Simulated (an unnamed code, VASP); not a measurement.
**Cross-check of FeP between VASP and the unnamed code**

One calculation is typed for both programs; each brings its own data sets and cutoff. How far apart do they land?

Main program and level: unnamed code; plane waves, with VASP 6.6.1 beside it; single point at PBEsol, single point at r2SCAN and single point at PBEsol, DFT+U.

## 1. The structure

Symmetry: Pnma, No. 62, orthorhombic system. Conventional cell: a = 5.187 Å, b = 3.093 Å, c = 5.793 Å, α = 90.00°, β = 90.00°, γ = 90.00°. Nearest to Fe lie 6 P at 2.26 to 2.35 Å. Nearest to P lie 6 Fe at 2.26 to 2.35 Å. Farther neighbours are not listed.

Coordinates:

```xyz
8
Lattice="5.1870 0.0000 0.0000 0.0000 3.0930 0.0000 0.0000 0.0000 5.7930" Properties=species:S:1:pos:R:3 pbc="T T T"
Fe    2.5676    2.3197    1.7379
Fe    2.6194    0.7732    4.0551
Fe    0.0259    0.7732    4.6344
Fe    5.1611    2.3197    1.1586
P     1.6080    2.3197    5.3875
P     3.5790    0.7732    0.4055
P     0.9855    0.7732    2.4910
P     4.2015    2.3197    3.3020
```

## 2. VASP: single point, PBEsol

With cell and atoms fixed, the geometry can't cause a difference; cores, projectors, grids and the points listed under the comparison can.

Lines of VASP's logs that name or quote its potential files are left out.

File INCAR:

```
SYSTEM = FeP
PREC = Accurate
ENCUT = 400
EDIFF = 1E-06
NELM = 150
ISMEAR = 1
SIGMA = 0.15
LREAL = .FALSE.
ALGO = Normal
GGA = PS
NBANDS = 38
ISPIN = 2
MAGMOM = 3 -3 3 -3 0 0 0 0
LMAXMIX = 4
LORBIT = 11
LWAVE = .FALSE.
LCHARG = .FALSE.
KPAR = 4
```

File POSCAR:

```
FeP
1.0
    5.1870000000      0.0000000000      0.0000000000
    0.0000000000      3.0930000000      0.0000000000
    0.0000000000      0.0000000000      5.7930000000
Fe P
4 4
Direct
    0.4950000000      0.7500000000      0.3000000000
    0.5050000000      0.2500000000      0.7000000000
    0.0050000000      0.2500000000      0.8000000000
    0.9950000000      0.7500000000      0.2000000000
    0.3100000000      0.7500000000      0.9300000000
    0.6900000000      0.2500000000      0.0700000000
    0.1900000000      0.2500000000      0.4300000000
    0.8100000000      0.7500000000      0.5700000000
```

File KPOINTS:

```
Automatic mesh
0
Gamma
6 10 6
0 0 0
```

The projector-augmented-wave data sets are Fe and P (PBE family, release 64).

Launch:

```console
$ mpirun -np 4 vasp_std
```

Numbers of over 12 decimals in the logs are rounded to 6 here.

What it wrote:

```text
[banner, memory and clock lines left out]
running    4 mpi-ranks, on    1 nodes
 distrk:  each k-point on    1 cores,    4 groups
 distr:  one band on    1 cores,    1 groups

 POSCAR found type information on POSCAR FeP
 POSCAR found :  2 types and       8 ions
|                                                                             |
|               ----> ADVICE to this user running VASP <----                  |
|                                                                             |
|     You enforced a specific xc type in the INCAR file but a different       |
|     [... a line on the potential file left out ...]
|     I HOPE YOU KNOW WHAT YOU ARE DOING!                                     |
|                                                                             |

 LDA part: xc-table for (Slater+PW92), standard interpolation
 POSCAR, INCAR and KPOINTS ok, starting setup
 FFT: planning ... GRIDC
 FFT: planning ... GRID_SOFT
 FFT: planning ... GRID
 WAVECAR not read
 entering main loop
       N       E                     dE             d eps       ncg     rms          rms(c)
DAV:   1     0.366970651072E+03    0.36697E+03   -0.18105E+04 14592   0.125E+03
DAV:   2    -0.330913494773E+02   -0.40006E+03   -0.38022E+03 14592   0.334E+02
DAV:   3    -0.688302674949E+02   -0.35739E+02   -0.33698E+02 17446   0.113E+02
DAV:   4    -0.708173521133E+02   -0.19871E+01   -0.19646E+01 19970   0.266E+01
DAV:   5    -0.708796133573E+02   -0.62261E-01   -0.62223E-01 20396   0.452E+00    0.355E+01
DAV:   6    -0.769411165416E+02   -0.60615E+01   -0.11612E+02 21490   0.133E+02    0.337E+01
DAV:   7    -0.643268820038E+02    0.12614E+02   -0.52067E+01 17456   0.107E+02    0.102E+01
DAV:   8    -0.647783268639E+02   -0.45144E+00   -0.74892E+00 18412   0.130E+01    0.469E+00
DAV:   9    -0.645936221301E+02    0.18470E+00   -0.61829E-01 22054   0.878E+00    0.178E+00
DAV:  10    -0.645927237489E+02    0.89838E-03   -0.51059E-02 16960   0.153E+00    0.884E-01
DAV:  11    -0.645872556261E+02    0.54681E-02   -0.64530E-03 23146   0.722E-01    0.203E-01
DAV:  12    -0.645872230513E+02    0.32575E-04   -0.78240E-04 20428   0.213E-01    0.117E-01
DAV:  13    -0.645872145340E+02    0.85173E-05   -0.49122E-05 20956   0.767E-02    0.731E-02
DAV:  14    -0.645872041672E+02    0.10367E-04   -0.33290E-05 22812   0.494E-02    0.316E-02
DAV:  15    -0.645872045953E+02   -0.42808E-06   -0.10946E-05 20002   0.291E-02    0.145E-02
DAV:  16    -0.645872051187E+02   -0.52339E-06   -0.22197E-06 11060   0.132E-02
   1 F= -.64587205E+02 E0= -.64590292E+02  d E =0.926054E-02  mag=    -0.0000
```

OUTCAR, selected parts (step 2):

```text
ion  position               nearest neighbor table
   1  0.495  0.750  0.300-   8 2.26   6 2.28   6 2.28   7 2.34   7 2.34   5 2.35   4 2.66   4 2.66
                             2 2.79   2 2.79
   2  0.505  0.250  0.700-   7 2.26   5 2.28   5 2.28   8 2.34   8 2.34   6 2.35   3 2.66   3 2.66
                             1 2.79   1 2.79
   3  0.005  0.250  0.800-   6 2.26   8 2.28   8 2.28   5 2.34   5 2.34   7 2.35   2 2.66   2 2.66
                             4 2.79   4 2.79
   4  0.995  0.750  0.200-   5 2.26   7 2.28   7 2.28   6 2.34   6 2.34   8 2.35   1 2.66   1 2.66
                             3 2.79   3 2.79
   5  0.310  0.750  0.930-   4 2.26   2 2.28   2 2.28   3 2.34   3 2.34   1 2.35   6 2.63   6 2.63

  LATTYP: Found a simple orthorhombic cell.
 ALAT       =     3.0930000000
 B/A-ratio  =     1.6770126091
 C/A-ratio  =     1.8729388943

 Subroutine GETGRP returns: Found  8 space group operations
 (whereof  2 operations were pure point group operations)

The static configuration has the point symmetry S_2 .
 The point group associated with its full space group is D_2h.

 Found     96 irreducible k-points:

   k-points           NKPTS =     96   k-points in BZ     NKDIM =     96   number of bands    NBANDS=     38

   dimension x,y,z NGX =    36 NGY =   20 NGZ =   40
   dimension x,y,z NGXF=    72 NGYF=   40 NGZF=   80

   ENCUT  =  400.0 eV  29.40 Ry    5.42 a.u.   8.46  5.04  9.45*2*pi/ulx,y,z

   NELECT =      52.0000    total number of electrons

 k-points in reciprocal lattice and weights: Automatic mesh
   0.00000000  0.00000000  0.00000000       0.003
   0.16666667  0.00000000  0.00000000       0.006
   0.33333333  0.00000000  0.00000000       0.006
   0.50000000  0.00000000  0.00000000       0.003
   0.00000000  0.10000000  0.00000000       0.006
   0.16666667  0.10000000  0.00000000       0.011
   0.33333333  0.10000000  0.00000000       0.011
   0.50000000  0.10000000  0.00000000       0.006
   0.00000000  0.20000000  0.00000000       0.006
[...]
0.33333333  0.50000000  0.50000000       0.006
   0.50000000  0.50000000  0.50000000       0.003

 average (electrostatic) potential at core
       1 -39.9611       2 -39.9611       3 -39.9611       4 -39.9611       5 -80.1179
       6 -80.1179       7 -80.1179       8 -80.1179

 E-fermi :   8.9854

 spin component 1
 k-point     1 :       0.0000    0.0000    0.0000
  band No.  band energies     occupation
    ...
     23       8.0943      1.00000
     24       8.4249      1.00000
     25       8.4645      1.00001
     26       8.8397      1.02192
     27       8.8757      0.97052
     28       9.5338     -0.00000
     29      10.6446     -0.00000
     30      10.7378     -0.00000
     31      11.9482     -0.00000
     32      12.0762      0.00000
    ...

 k-point     2 :       0.1667    0.0000    0.0000
  band No.  band energies     occupation
    ...
     22       8.1401      1.00000
     23       8.2696      1.00000
     24       8.4995      1.00002
     25       8.6335      1.00224
     26       8.8760      0.96984
     27       9.0185      0.31826
     28       9.5586     -0.00000
     29      10.8242     -0.00000
     30      10.8992     -0.00000
     31      11.5077     -0.00000
    ...

 k-point     3 :       0.3333    0.0000    0.0000
  band No.  band energies     occupation
    ...
     22       8.1226      1.00000
     23       8.3717      1.00000
     24       8.5434      1.00013
     25       8.6694      1.00557
     26       8.8013      1.03546
     27       9.6473     -0.00000
     28       9.8134     -0.00000
     29      10.5680     -0.00000
     30      11.1506     -0.00000
     31      11.6527     -0.00000
    ...

 k-point     4 :       0.5000    0.0000    0.0000
  band No.  band energies     occupation
    ...
     22       8.0036      1.00000
     23       8.5642      1.00026
     24       8.5670      1.00029
     25       8.6477      1.00327
     26       8.6579      1.00423
     27       9.8051     -0.00000
     28      10.0462     -0.00000
     29      10.7588     -0.00000
     30      10.8068     -0.00000
     31      11.5187     -0.00000
    ...

 k-point     5 :       0.0000    0.1000    0.0000
  band No.  band energies     occupation
    ...
     23       8.3884      1.00000
     24       8.4430      1.00000
     25       8.5557      1.00019
     26       8.7614      1.02793
     27       8.8783      0.96483
     28       9.5810     -0.00000
     29      10.6114     -0.00000
     30      10.8758     -0.00000
     31      11.3927     -0.00000
     32      11.6117     -0.00000
    ...

 k-point     6 :       0.1667    0.1000    0.0000
  band No.  band energies     occupation
    ...
     23       8.3147      1.00000
     24       8.5395      1.00011
     25       8.6594      1.00438
     26       8.8663      0.98851
     27       8.9458      0.71525
     28       9.6102     -0.00000
     29      10.8349     -0.00000
     30      10.9975     -0.00000
     31      11.3442     -0.00000
     32      11.5575     -0.00000
    ...

  Total       -7.2339160     -6.8347526     -7.3967228     -0.0000000      0.0000000      0.0000000
  in kB     -124.7051375   -117.8239786   -127.5117575     -0.0000000      0.0000000      0.0000000
  external PRESSURE =    -123.3469578 kB  Pullay stress =       0.0000000 kB

  energy-cutoff  :      400.00
  volume of cell :       92.94
      direct lattice vectors                 reciprocal lattice vectors
     5.187000000  0.000000000  0.000000000     0.192789666  0.000000000  0.000000000
     0.000000000  3.093000000  0.000000000     0.000000000  0.323310702  0.000000000
     0.000000000  0.000000000  5.793000000     0.000000000  0.000000000  0.172622130

 POSITION                                       TOTAL-FORCE (eV/Angst)
 -----------------------------------------------------------------------------------
      2.56756      2.31975      1.73790         0.177852      0.000000     -0.214389
      2.61944      0.77325      4.05510        -0.177852     -0.000000      0.214389
      0.02594      0.77325      4.63440        -0.177852     -0.000000     -0.214389
      5.16106      2.31975      1.15860         0.177852      0.000000      0.214389
      1.60797      2.31975      5.38749        -0.161948      0.000000      0.146832
      3.57903      0.77325      0.40551         0.161948     -0.000000     -0.146832
      0.98553      0.77325      2.49099         0.161948      0.000000      0.146832
      4.20147      2.31975      3.30201        -0.161948      0.000000     -0.146832
 -----------------------------------------------------------------------------------
    total drift:                                0.000000     -0.000000     -0.000000

  FREE ENERGIE OF THE ION-ELECTRON SYSTEM (eV)
  ---------------------------------------------------
  free  energy   TOTEN  =       -64.5872051187 eV

  energy  without entropy=      -64.5964656550  energy(sigma->0) =      -64.59029196

 total charge
# of ion       s       p       d       tot
------------------------------------------
    1        0.430   0.633   6.559   7.622
    2        0.430   0.633   6.559   7.622
    3        0.430   0.633   6.559   7.622
    4        0.430   0.633   6.559   7.622
    5        1.013   1.412   0.000   2.425
    6        1.013   1.412   0.000   2.425
    7        1.013   1.412   0.000   2.425
    8        1.013   1.412   0.000   2.425
--------------------------------------------------
tot          5.770   8.181  26.236  40.186

 magnetization (x)
# of ion       s       p       d       tot
------------------------------------------
    1        0.009   0.008   0.692   0.709
    2       -0.009  -0.008  -0.692  -0.709
    3        0.009   0.008   0.692   0.709
    4       -0.009  -0.008  -0.692  -0.709
    5        0.002  -0.001   0.000   0.001
    6       -0.002   0.001   0.000  -0.001
    7        0.002  -0.001   0.000   0.001
    8       -0.002   0.001   0.000  -0.001
--------------------------------------------------
tot          0.000   0.000   0.000   0.000

[... 1 further part left out ...]
```

The magnetic state follows from one typed start and may not be the lowest.

(Part 1 of 3 ends here.)

[Lines on the potential files, build, host, timing and source positions are cut from VASP's logs without a mark.]

[Logs are printed without paths, hosts, clocks, repeated set-up lines and the standing remarks that a program may print on its own settings, such as how far it seeks lower states.]

[Hosts, paths, dates, database ids (printed as entryN), source tags and the programs' standing remarks are cut or masked in the printed files.]
